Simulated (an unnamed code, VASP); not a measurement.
# HfS2: VASP beside the unnamed code, part 2 of 2

Wanted: the spread between two codes on one cell, functional and k mesh. Of the first pair: The structure shown is the start of the unnamed-code relaxation below; VASP solves that cell, so the two are compared at the walk's first step.

VASP 6.6.1 and the unnamed code.

So far: Starting point; the unnamed code: relaxation, PBE with D3(BJ); VASP: single point, PBE with D3(BJ), start cell, pair 1.

## 4. Differences

Known differences besides the potentials themselves: the data sets hold 76 valence electrons in the unnamed code (on its default PAW (the set named soft_2) files) and 44 in VASP; the cutoff is 420 eV in the unnamed code and 400 eV in VASP. Total energies have different zeros and are not compared.

Forces (eV/Å; atoms numbered as in POSCAR):

```csv
atom,"unnamed code x, y, z","VASP x, y, z"
S1,"0.000, 0.000, 0.178","0.000, 0.000, 0.115"
S2,"0.000, 0.000, -0.230","0.000, 0.000, -0.166"
S3,"0.000, 0.000, 0.230","0.000, 0.000, 0.166"
S4,"0.000, 0.000, -0.178","0.000, 0.000, -0.115"
Hf5,"0.000, 0.000, -0.046","0.000, 0.000, -0.046"
Hf6,"0.000, 0.000, 0.046","0.000, 0.000, 0.046"
```

The forces differ by 30 meV/Å r.m.s., which is 43.2 % of the r.m.s. force of 0.069 eV/Å (both taken over all components). Where the cell holds vacuum, a pressure given here is an average over it and none of the material.

## 5. Further runs

Further runs change the set-up of one program: the unnamed code's method, potentials or start, or VASP's data sets, cutoff or form of LDA. The table gives that difference for each run.

```csv
run,r.m.s. force difference (meV/Å)
as above,30
VASP with the data sets S and Hf_sv and a cutoff of 520 eV,24
```

## 6. The unnamed code: relaxation, PBE with D3(BJ)

This run makes the geometry at which the two programs are then compared.

The structure compared here is the end of the unnamed-code relaxation.

This is the run of step 2 again, met here at its other cell.

## 7. VASP: single point, PBE with D3(BJ), cell relaxed in part, pair 2

The same cell, functional, mesh and smearing now go to VASP, with its own data sets.

Input file INCAR:

```
SYSTEM = HfS2
PREC = Accurate
ENCUT = 500
EDIFF = 1E-06
NELM = 120
ISMEAR = -1
SIGMA = 0.02
LREAL = .FALSE.
ALGO = Normal
GGA = PE
IVDW = 12
NBANDS = 28
LASPH = .TRUE.
LORBIT = 11
LWAVE = .FALSE.
LCHARG = .FALSE.
ISIF = 2
GGA_COMPAT = .FALSE.
EFERMI = MIDGAP
KPAR = 2
```

Input file POSCAR:

```
HfS2
1.0
    3.6177267287      0.0000000000      0.0000000000
   -1.8088633644      3.1330432510      0.0000000000
    0.0000000000      0.0000000000     23.9143686843
S Hf
4 2
Direct
    0.3333333333      0.6666666667      0.6812929375
    0.6666666667      0.3333333333      0.5598019487
    0.3333333333      0.6666666667      0.4401980513
    0.6666666667      0.3333333333      0.3187070625
    0.0000000000      0.0000000000      0.6204864120
    0.0000000000      0.0000000000      0.3795135880
```

Input file KPOINTS:

```
Automatic mesh
0
Gamma
6 6 1
0 0 0
```

The projector-augmented-wave data sets are S and Hf_pv (PBE family, release 64).

On the command line:

```console
$ mpirun -np 2 vasp_std
```

Numbers of over 12 decimals in the logs are rounded to 6 here.

What it wrote:

```text
[... set-up lines as in an earlier step ...]
 entering main loop
       N       E                     dE             d eps       ncg     rms          rms(c)
DAV:   1     0.263169330584E+03    0.26317E+03   -0.20478E+04   480   0.124E+03
DAV:   2    -0.208870586055E+02   -0.28406E+03   -0.27794E+03   516   0.256E+02
DAV:   3    -0.486526039564E+02   -0.27766E+02   -0.27579E+02   476   0.739E+01
DAV:   4    -0.493916066130E+02   -0.73900E+00   -0.73631E+00   508   0.137E+01
[...]
DAV:  22    -0.457661138131E+02   -0.65714E-05   -0.28430E-07   252   0.112E-03    0.950E-04
DAV:  23    -0.457661154596E+02   -0.16465E-05   -0.59092E-08   232   0.604E-04    0.909E-04
DAV:  24    -0.457661159608E+02   -0.50119E-06   -0.30345E-08   200   0.372E-04
   1 F= -.47456025E+02 E0= -.47456025E+02  d E =-.419423E-13
```

Parts of OUTCAR (step 7):

```text
 Edisp (eV)   -1.68991

  Total      -0.57371    -0.57371    -0.38569     0.00000     0.00000     0.00000
  in kB      -3.39113    -3.39113    -2.27975     0.00000     0.00000     0.00000
  external pressure =       -3.02 kB  Pullay stress =        0.00 kB

 POSITION                                       TOTAL-FORCE (eV/Angst)
 -----------------------------------------------------------------------------------
     -0.00000      2.08870     16.29269         0.000000      0.000000     -0.063838
      1.80886      1.04435     13.38731        -0.000000      0.000000      0.072230
     -0.00000      2.08870     10.52706         0.000000     -0.000000     -0.072230
      1.80886      1.04435      7.62168         0.000000     -0.000000      0.063838
      0.00000      0.00000     14.83854         0.000000     -0.000000      0.003647
      0.00000      0.00000      9.07583         0.000000      0.000000     -0.003647
 -----------------------------------------------------------------------------------
    total drift:                               -0.000000      0.000000      0.000000

  FREE ENERGIE OF THE ION-ELECTRON SYSTEM (eV)
  ---------------------------------------------------
  free  energy   TOTEN  =       -47.4560253174 eV

  energy  without entropy=      -47.4560253174  energy(sigma->0) =      -47.45602532

[... 1 part as in an earlier step ...]

[... 2 further parts left out ...]
[key lines of the parts left out:]
E-fermi :  -1.0361
```

## 8. Comparison

What differs besides the data sets and the points named for the pairs above, as far as they apply: the data sets hold 76 valence electrons in the unnamed code (on its default PAW (the set named soft_2) files) and 44 in VASP; the cutoff is 420 eV in the unnamed code and 500 eV in VASP; the unnamed code's pressure holds a Pulay correction, VASP's none. Total energies have different zeros and are not compared.

The two programs side by side:

```csv
quantity,unnamed code,VASP,difference
pressure (GPa),-0.01,-0.30,+0.29
gap on the k mesh (eV),1.145,1.161,-0.017
```

Forces (eV/Å; atoms numbered as in POSCAR):

```csv
atom,"unnamed code x, y, z","VASP x, y, z"
S1,"0.000, 0.000, 0.002","0.000, 0.000, -0.064"
S2,"0.000, 0.000, 0.006","0.000, 0.000, 0.072"
S3,"0.000, 0.000, -0.006","0.000, 0.000, -0.072"
S4,"0.000, 0.000, -0.002","0.000, 0.000, 0.064"
Hf5,"0.000, 0.000, 0.003","0.000, 0.000, 0.004"
Hf6,"0.000, 0.000, -0.003","0.000, 0.000, -0.004"
```

The forces differ by 31 meV/Å r.m.s., where the r.m.s. force is 0.002 eV/Å in the unnamed code and 0.032 eV/Å in VASP: the atoms lie near their places of rest in the unnamed code, so a percentage would say little (all taken over all components). A gap on the mesh is an upper bound, since the band edges may lie between its points; neither run holds spin-orbit coupling, which can move the band edges of a compound of Hf. Where the cell holds vacuum, a pressure given here is an average over it and none of the material.

## 9. Outcome

* r.m.s. force difference (single point, PBE with D3(BJ), start cell, pair 1): 30 meV/Å
* r.m.s. force difference (single point, PBE with D3(BJ), cell relaxed in part, pair 2): 31 meV/Å

What this shows: The r.m.s. force difference is 31 meV/Å (single point, PBE with D3(BJ), cell relaxed in part, pair 2), beyond the 12 meV/Å picked in this series as the mark of a large difference. The data sets hold unlike numbers of valence electrons (76 in the unnamed code and 44 in VASP), so part of the differences may come from the potentials. For single point, PBE with D3(BJ), start cell, pair 1, no further run moves any of the tabulated differences by more than a quarter of its size. What causes the difference of the single point, PBE with D3(BJ), cell relaxed in part, pair 2 pair stays open here. Such differences can come from data sets, numerical settings and the points named under the comparisons, not from the functional's error against experiment.

[Lines on the potential files, build, host, timing and source positions are cut from VASP's logs without a mark.]

[Logs are printed without paths, hosts, clocks, repeated set-up lines and the standing remarks that a program may print on its own settings, such as how far it seeks lower states.]

[Hosts, paths, dates, database ids (printed as entryN), source tags and the programs' standing remarks are cut or masked in the printed files.]

[VASP runs that did not converge can be left out without a line of their own.]
